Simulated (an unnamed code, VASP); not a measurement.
## Cu2O (Cuprite): VASP beside the unnamed code

Aim: how closely do two programs agree when they are given the same cell, functional and k mesh? The cell is taken from a series of runs on this material, whose earlier steps may have relaxed, scaled, displaced or heated it; both programs get it as it stands.

Method: plane waves, with VASP 6.6.1 beside it; PBE with D3(BJ), in the unnamed code.

**1. Set-up**

Symmetry: Pn-3m, No. 224, cubic system. Conventional cell: a = 4.252 Å, b = 4.252 Å, c = 4.252 Å, α = 90.00°, β = 90.00°, γ = 90.00°. Nearest to Cu lie 2 O at 1.84 Å. O has 4 Cu at 1.84 Å nearest. Farther neighbours and most contacts between anions are not listed.

**2. VASP: zone-centre phonons, PBE with D3(BJ)**

Second derivatives magnify differences that forces hide, and they need a tight electronic threshold.

Lines of VASP's logs that name or quote its potential files are left out.

INCAR

```
SYSTEM = Cu2O
PREC = Accurate
ENCUT = 600
EDIFF = 1E-08
NELM = 120
ISMEAR = 0
SIGMA = 0.01
LREAL = .FALSE.
ALGO = Normal
GGA = PE
IVDW = 12
NBANDS = 34
LASPH = .TRUE.
LORBIT = 11
LWAVE = .FALSE.
LCHARG = .FALSE.
ISIF = 2
IBRION = 6
NFREE = 2
POTIM = 0.015
NSW = 1
GGA_COMPAT = .FALSE.
EFERMI = MIDGAP
KPAR = 2
```

POSCAR

```
Cu2O
1.0
    4.2519290450      0.0000000000      0.0000000000
    0.0000000000      4.2519290450      0.0000000000
    0.0000000000      0.0000000000      4.2519290450
Cu O
4 2
Direct
    0.2500000000      0.2500000000      0.2500000000
    0.2500000000      0.7500000000      0.7500000000
    0.7500000000      0.7500000000      0.2500000000
    0.7500000000      0.2500000000      0.7500000000
    0.0000000000      0.0000000000      0.0000000000
    0.5000000000      0.5000000000      0.5000000000
```

KPOINTS

```
Automatic mesh
0
Gamma
8 8 8
0 0 0
```

The projector-augmented-wave data sets are Cu and O (PBE family, release 64).

Run with:

```
$ mpirun -np 2 vasp_std
```

Numbers of over 12 decimals in the logs are rounded to 6 here.

What it wrote:

```text
[banner, memory and clock lines left out]
running    2 mpi-ranks, on    1 nodes
 distrk:  each k-point on    1 cores,    2 groups
 distr:  one band on    1 cores,    1 groups

 POSCAR found type information on POSCAR CuO
 POSCAR found :  2 types and       6 ions
 LDA part: xc-table for (Slater+PW92), standard interpolation
 POSCAR, INCAR and KPOINTS ok, starting setup
 FFT: planning ... GRIDC
 FFT: planning ... GRID_SOFT
 FFT: planning ... GRID
 WAVECAR not read
 entering main loop
       N       E                     dE             d eps       ncg     rms          rms(c)
DAV:   1     0.559490899390E+03    0.55949E+03   -0.27908E+04  2380   0.290E+03
DAV:   2     0.684047038478E+02   -0.49109E+03   -0.47623E+03  2400   0.504E+02
DAV:   3    -0.264080893521E+02   -0.94813E+02   -0.91294E+02  3258   0.241E+02
DAV:   4    -0.333028889234E+02   -0.68948E+01   -0.67756E+01  3622   0.709E+01
DAV:   5    -0.333867585991E+02   -0.83870E-01   -0.83687E-01  3322   0.998E+00    0.185E+01
DAV:   6    -0.304066420375E+02    0.29801E+01   -0.61695E+01  3264   0.148E+02    0.123E+01
DAV:   7    -0.271764466468E+02    0.32302E+01   -0.14979E+01  3120   0.948E+01    0.326E+00
DAV:   8    -0.272787157836E+02   -0.10227E+00   -0.18606E+00  2938   0.840E+00    0.164E+00
DAV:   9    -0.272543570865E+02    0.24359E-01   -0.98866E-02  3316   0.434E+00    0.632E-01
DAV:  10    -0.272484779869E+02    0.58791E-02   -0.41713E-02  3236   0.324E+00    0.300E-01
DAV:  11    -0.272472254523E+02    0.12525E-02   -0.90563E-03  3956   0.113E+00    0.854E-02
DAV:  12    -0.272471084583E+02    0.11699E-03   -0.11598E-03  3228   0.348E-01    0.226E-02
DAV:  13    -0.272471205471E+02   -0.12089E-04   -0.15493E-04  3222   0.164E-01    0.914E-03
DAV:  14    -0.272471192732E+02    0.12739E-05   -0.11700E-05  3022   0.737E-02    0.253E-03
DAV:  15    -0.272471192031E+02    0.70120E-07   -0.98307E-07  3404   0.175E-02    0.924E-04
DAV:  16    -0.272471192147E+02   -0.11554E-07   -0.13192E-07  2990   0.389E-03    0.180E-04
DAV:  17    -0.272471192407E+02   -0.25989E-07   -0.40347E-09  1370   0.124E-03    0.216E-04
DAV:  18    -0.272471192446E+02   -0.38890E-08   -0.66430E-09  1328   0.157E-03
   1 F= -.29109438E+02 E0= -.29109438E+02  d E =0.000000E+00
[...]
2 F= -.29108321E+02 E0= -.29108321E+02  d E =0.000000E+00
[...]
3 F= -.29108321E+02 E0= -.29108321E+02  d E =0.000000E+00
[...]
4 F= -.29107427E+02 E0= -.29107427E+02  d E =0.000000E+00
 Finite differences progress:
  Degree of freedom:   2/  2
  Displacement:        1/  2
  Total:               3/  4
 bond charge predicted
       N       E                     dE             d eps       ncg     rms          rms(c)
DAV:   1    -0.272368842185E+02    0.82246E-02   -0.28347E+00  7580   0.822E+00    0.238E-01
DAV:   2    -0.272455007903E+02   -0.86166E-02   -0.93147E-02 10126   0.315E+00    0.125E-01
DAV:   3    -0.272453068007E+02    0.19399E-03   -0.34437E-03 10160   0.233E+00    0.120E-01
DAV:   4    -0.272451060385E+02    0.20076E-03   -0.91560E-04 10620   0.990E-01    0.328E-02
DAV:   5    -0.272451072260E+02   -0.11874E-05   -0.23735E-04 11402   0.264E-01    0.158E-02
DAV:   6    -0.272451089685E+02   -0.17425E-05   -0.31391E-05  9410   0.812E-02    0.107E-02
DAV:   7    -0.272451089966E+02   -0.28119E-07   -0.26230E-06  9638   0.231E-02    0.626E-03
DAV:   8    -0.272451088158E+02    0.18081E-06   -0.13647E-06 12642   0.311E-02    0.159E-03
DAV:   9    -0.272451088261E+02   -0.10352E-07   -0.50526E-07 11446   0.109E-02    0.643E-04
DAV:  10    -0.272451088196E+02    0.65475E-08   -0.64923E-08  7888   0.395E-03
   5 F= -.29107427E+02 E0= -.29107427E+02  d E =0.000000E+00
 Finite differences progress:
  Degree of freedom:   2/  2
  Displacement:        2/  2
  Total:               4/  4
```

Parts of OUTCAR (step 2):

```text
ion  position               nearest neighbor table
   1  0.250  0.250  0.250-   5 1.84   6 1.84
   2  0.250  0.750  0.750-   5 1.84   6 1.84
   3  0.750  0.750  0.250-   5 1.84   6 1.84
   4  0.750  0.250  0.750-   5 1.84   6 1.84
   5  0.000  0.000  0.000-   1 1.84   2 1.84   3 1.84   4 1.84
   6  0.500  0.500  0.500-   1 1.84   2 1.84   3 1.84   4 1.84

  LATTYP: Found a simple cubic cell.
 ALAT       =     4.2519290450

 Subroutine GETGRP returns: Found 48 space group operations
 (whereof 24 operations were pure point group operations)

The static configuration has the point symmetry T_d .
 The point group associated with its full space group is O_h .

 Found     35 irreducible k-points:

   k-points           NKPTS =     35   k-points in BZ     NKDIM =     35   number of bands    NBANDS=     34

   dimension x,y,z NGX =    36 NGY =   36 NGZ =   36
   dimension x,y,z NGXF=    72 NGYF=   72 NGZF=   72

   ENCUT  =  600.0 eV  44.10 Ry    6.64 a.u.   8.49  8.49  8.49*2*pi/ulx,y,z

   NELECT =      56.0000    total number of electrons

 k-points in reciprocal lattice and weights: Automatic mesh
   0.00000000  0.00000000  0.00000000       0.002
   0.12500000  0.00000000  0.00000000       0.012
   0.25000000  0.00000000  0.00000000       0.012
   0.37500000  0.00000000  0.00000000       0.012
   0.50000000  0.00000000  0.00000000       0.006
   0.12500000  0.12500000  0.00000000       0.023
   0.25000000  0.12500000  0.00000000       0.047
   0.37500000  0.12500000  0.00000000       0.047
   0.50000000  0.12500000  0.00000000       0.023
[...]
0.50000000  0.50000000  0.37500000       0.012
   0.50000000  0.50000000  0.50000000       0.002

 Edisp (eV)   -1.86232

 average (electrostatic) potential at core
       1 -65.9983       2 -65.9983       3 -66.0110       4 -66.0110       5 -71.9466
       6 -71.9463

 E-fermi :   5.1135

 k-point     1 :       0.0000    0.0000    0.0000
  band No.  band energies     occupation
    ...
     24       3.2501      2.00000
     25       3.2527      2.00000
     26       4.8368      2.00000
     27       4.8371      2.00000
     28       4.8381      2.00000
     29       5.3888      0.00000
     30       6.0715      0.00000
     31       6.0721      0.00000
     32      12.7982      0.00000
     33      12.8224      0.00000
    ...

 k-point     2 :       0.1250    0.0000    0.0000
  band No.  band energies     occupation
    ...
     24       3.2327      2.00000
     25       3.2383      2.00000
     26       4.2478      2.00000
     27       4.7978      2.00000
     28       4.7995      2.00000
     29       5.5263      0.00000
     30       6.3251      0.00000
     31       6.7017      0.00000
     32      12.4907      0.00000
     33      12.7197      0.00000
    ...

 k-point     3 :       0.2500    0.0000    0.0000
  band No.  band energies     occupation
    ...
     24       3.2654      2.00000
     25       3.2727      2.00000
     26       3.4665      2.00000
     27       4.6859      2.00000
     28       4.6893      2.00000
     29       5.9186      0.00000
     30       6.9899      0.00000
     31       7.4437      0.00000
     32      11.8507      0.00000
     33      12.2478      0.00000
    ...

  FREE ENERGIE OF THE ION-ELECTRON SYSTEM (eV)
  ---------------------------------------------------
  free  energy   TOTEN  =       -29.1074273311 eV

  energy  without entropy=      -29.1074273311  energy(sigma->0) =      -29.10742733

 Eigenvectors and eigenvalues of the dynamical matrix
 ----------------------------------------------------

   1 f  =   19.512978 THz   122.603657 2PiTHz  650.882887 cm-1    80.699157 meV
             X         Y         Z           dx          dy          dz
      1.062982  1.062982  1.062982    -0.187837   -0.173597   -0.166943
      1.062982  3.188947  3.188947    -0.107192    0.079645    0.086299
      3.188947  3.188947  1.062982    -0.187837   -0.173597    0.166943
      3.188947  1.062982  3.188947    -0.107192    0.079645   -0.086299
      0.000000  0.000000  0.000000     0.588482    0.187402   -0.000000
      2.125965  2.125965  2.125965     0.588482    0.187402   -0.000000

   2 f  =   19.512978 THz   122.603657 2PiTHz  650.882887 cm-1    80.699157 meV
             X         Y         Z           dx          dy          dz
      1.062982  1.062982  1.062982    -0.132886   -0.132886   -0.154814
      1.062982  3.188947  3.188947     0.132886   -0.132886   -0.154814
      3.188947  3.188947  1.062982     0.132886    0.132886   -0.154814
      3.188947  1.062982  3.188947    -0.132886    0.132886   -0.154814
      0.000000  0.000000  0.000000     0.000000    0.000000    0.617600
      2.125965  2.125965  2.125965     0.000000    0.000000    0.617600

   3 f  =   19.512978 THz   122.603657 2PiTHz  650.882887 cm-1    80.699157 meV
             X         Y         Z           dx          dy          dz
      1.062982  1.062982  1.062982    -0.079645   -0.107192   -0.086299
      1.062982  3.188947  3.188947     0.173597   -0.187837   -0.166943
      3.188947  3.188947  1.062982    -0.079645   -0.107192    0.086299
      3.188947  1.062982  3.188947     0.173597   -0.187837    0.166943
      0.000000  0.000000  0.000000    -0.187402    0.588482   -0.000000
      2.125965  2.125965  2.125965    -0.187402    0.588482   -0.000000

   4 f  =   15.888454 THz    99.830101 2PiTHz  529.981778 cm-1    65.709336 meV
             X         Y         Z           dx          dy          dz
      1.062982  1.062982  1.062982    -0.000000   -0.000000   -0.000000
      1.062982  3.188947  3.188947     0.000000   -0.000000   -0.000000
      3.188947  3.188947  1.062982     0.000000    0.000000   -0.000000
      3.188947  1.062982  3.188947    -0.000000    0.000000   -0.000000
      0.000000  0.000000  0.000000     0.099786    0.056499   -0.697747
      2.125965  2.125965  2.125965    -0.099786   -0.056499    0.697747

   5 f  =   15.888454 THz    99.830101 2PiTHz  529.981778 cm-1    65.709336 meV
             X         Y         Z           dx          dy          dz
      1.062982  1.062982  1.062982    -0.000000   -0.000000   -0.000000
      1.062982  3.188947  3.188947     0.000000   -0.000000    0.000000
      3.188947  3.188947  1.062982    -0.000000   -0.000000    0.000000
      3.188947  1.062982  3.188947     0.000000   -0.000000   -0.000000
      0.000000  0.000000  0.000000    -0.365781    0.605139   -0.003311
      2.125965  2.125965  2.125965     0.365781   -0.605139    0.003311

   6 f  =   15.888454 THz    99.830101 2PiTHz  529.981778 cm-1    65.709336 meV
             X         Y         Z           dx          dy          dz
      1.062982  1.062982  1.062982     0.000000    0.000000    0.000000
      1.062982  3.188947  3.188947     0.000000    0.000000    0.000000
      3.188947  3.188947  1.062982     0.000000    0.000000   -0.000000
      3.188947  1.062982  3.188947     0.000000   -0.000000    0.000000
      0.000000  0.000000  0.000000    -0.596864   -0.361407   -0.114623
      2.125965  2.125965  2.125965     0.596864    0.361407    0.114623

   7 f  =   10.857252 THz    68.218128 2PiTHz  362.158951 cm-1    44.901967 meV
             X         Y         Z           dx          dy          dz
      1.062982  1.062982  1.062982    -0.288675   -0.288675   -0.288675
      1.062982  3.188947  3.188947    -0.288675    0.288675    0.288675
      3.188947  3.188947  1.062982     0.288675    0.288675   -0.288675
      3.188947  1.062982  3.188947     0.288675   -0.288675    0.288675
      0.000000  0.000000  0.000000     0.000000    0.000000   -0.000000
      2.125965  2.125965  2.125965    -0.000000   -0.000000    0.000000

   8 f  =    4.194432 THz    26.354396 2PiTHz  139.911204 cm-1    17.346771 meV
             X         Y         Z           dx          dy          dz
      1.062982  1.062982  1.062982     0.332848    0.317941   -0.066916
      1.062982  3.188947  3.188947    -0.329509    0.335645   -0.049212
      3.188947  3.188947  1.062982    -0.322129   -0.337036   -0.056592
      3.188947  1.062982  3.188947     0.325468   -0.319332   -0.074296
      0.000000  0.000000  0.000000    -0.006782    0.002827    0.250897
      2.125965  2.125965  2.125965    -0.006782    0.002827    0.250897

   9 f  =    4.194432 THz    26.354396 2PiTHz  139.911204 cm-1    17.346771 meV
             X         Y         Z           dx          dy          dz
      1.062982  1.062982  1.062982    -0.267088   -0.090162   -0.438659
      1.062982  3.188947  3.188947     0.321757    0.199755   -0.148742
      3.188947  3.188947  1.062982    -0.265873   -0.088947    0.438889
      3.188947  1.062982  3.188947     0.320542    0.200971    0.148971
      0.000000  0.000000  0.000000    -0.111057   -0.225099   -0.000466
      2.125965  2.125965  2.125965    -0.111057   -0.225099   -0.000466

  10 f  =    4.194432 THz    26.354396 2PiTHz  139.911204 cm-1    17.346771 meV
             X         Y         Z           dx          dy          dz
      1.062982  1.062982  1.062982    -0.190721    0.330579    0.146964
      1.062982  3.188947  3.188947     0.079963   -0.256785   -0.440400
      3.188947  3.188947  1.062982    -0.209863    0.311437   -0.150574
      3.188947  1.062982  3.188947     0.099105   -0.275927    0.436791
      0.000000  0.000000  0.000000     0.224997   -0.111022    0.007333
      2.125965  2.125965  2.125965     0.224997   -0.111022    0.007333

  11 f  =    2.620514 THz    16.465174 2PiTHz   87.410930 cm-1    10.837569 meV
             X         Y         Z           dx          dy          dz
      1.062982  1.062982  1.062982    -0.300344   -0.089297    0.389641
      1.062982  3.188947  3.188947    -0.300344    0.089297   -0.389641
      3.188947  3.188947  1.062982     0.300344    0.089297    0.389641
      3.188947  1.062982  3.188947     0.300344   -0.089297   -0.389641
      0.000000  0.000000  0.000000     0.000000    0.000000   -0.000000
      2.125965  2.125965  2.125965     0.000000    0.000000   -0.000000

  12 f  =    2.620514 THz    16.465174 2PiTHz   87.410930 cm-1    10.837569 meV
             X         Y         Z           dx          dy          dz
      1.062982  1.062982  1.062982    -0.276515    0.398363   -0.121848
      1.062982  3.188947  3.188947    -0.276515   -0.398363    0.121848
      3.188947  3.188947  1.062982     0.276515   -0.398363   -0.121848
      3.188947  1.062982  3.188947     0.276515    0.398363    0.121848
      0.000000  0.000000  0.000000     0.000000    0.000000   -0.000000
      2.125965  2.125965  2.125965     0.000000    0.000000   -0.000000

  13 f  =    1.925356 THz    12.097371 2PiTHz   64.222977 cm-1     7.962631 meV
             X         Y         Z           dx          dy          dz
      1.062982  1.062982  1.062982     0.114737   -0.477326    0.362589
      1.062982  3.188947  3.188947    -0.114737    0.116116   -0.230853
      3.188947  3.188947  1.062982    -0.246473   -0.116116   -0.362589
      3.188947  1.062982  3.188947     0.246473    0.477326    0.230853
      0.000000  0.000000  0.000000     0.000000   -0.000000    0.000000
      2.125965  2.125965  2.125965     0.000000   -0.000000    0.000000
    [... 42 further lines ...]
      3.188947  1.062982  3.188947     0.205961   -0.420340   -0.052796
      0.000000  0.000000  0.000000     0.103267   -0.210309   -0.025933
      2.125965  2.125965  2.125965     0.103267   -0.210309   -0.025933

 ELASTIC MODULI CONTR FROM IONIC RELAXATION (kBar)
 Direction    XX          YY          ZZ          XY          YZ          ZX
 --------------------------------------------------------------------------------
 XX          -0.0000      0.0000      0.0000     -0.0000     -0.0000     -0.0000
 YY           0.0000     -0.0000      0.0000     -0.0000      0.0000      0.0000
 ZZ           0.0000      0.0000     -0.0000     -0.0000     -0.0000      0.0000
 XY          -0.0000     -0.0000     -0.0000   -719.3105      0.0000     -0.0000
 YZ          -0.0000      0.0000     -0.0000      0.0000   -719.3105      0.0000
 ZX          -0.0000      0.0000      0.0000     -0.0000      0.0000   -719.3105
 --------------------------------------------------------------------------------

 total charge
# of ion       s       p       d       tot
------------------------------------------
    1        0.428   0.330   9.227   9.985
    2        0.428   0.330   9.227   9.985
    3        0.428   0.330   9.227   9.985
    4        0.428   0.330   9.227   9.985
    5        1.541   3.491   0.000   5.032
    6        1.541   3.491   0.000   5.032
--------------------------------------------------
tot          4.794   8.303  36.908  50.005

[... 2 further parts left out ...]
```

CONTCAR:

```
Cu2O
   1.00000000000000
     4.2519290449999998    0.0000000000000000    0.0000000000000000
     0.0000000000000000    4.2519290449999998    0.0000000000000000
     0.0000000000000000    0.0000000000000000    4.2519290449999998
  Cu              O
     4     2
Direct
     0.2500000000000000    0.2500000000000000    0.2500000000000000
     0.2500000000000000    0.7500000000000000    0.7500000000000000
     0.7500000000000000    0.7500000000000000    0.2500000000000000
     0.7500000000000000    0.2500000000000000    0.7500000000000000
    -0.0035278105164147    0.0000000000000000    0.0000000000000000
     0.5000000000000000    0.5000000000000000    0.5000000000000000
```

This run has no spin polarisation, so a moment on Cu, if there is one, isn't seen. The last energy, forces, stress and levels in OUTCAR belong to the last displaced cell, not to the cell of POSCAR.

Levels, forces or a CONTCAR printed for this step are those of its last displaced cell, not of the structure at rest.

(Continued in part 2 of 2.)

[Lines on the potential files, build, host, timing and source positions are cut from VASP's logs without a mark.]

[Logs are printed without paths, hosts, clocks, repeated set-up lines and the standing remarks that a program may print on its own settings, such as how far it seeks lower states.]

[Hosts, paths, dates, database ids (printed as entryN), source tags and the programs' standing remarks are cut or masked in the printed files.]

[VASP runs that did not converge can be left out without a line of their own.]
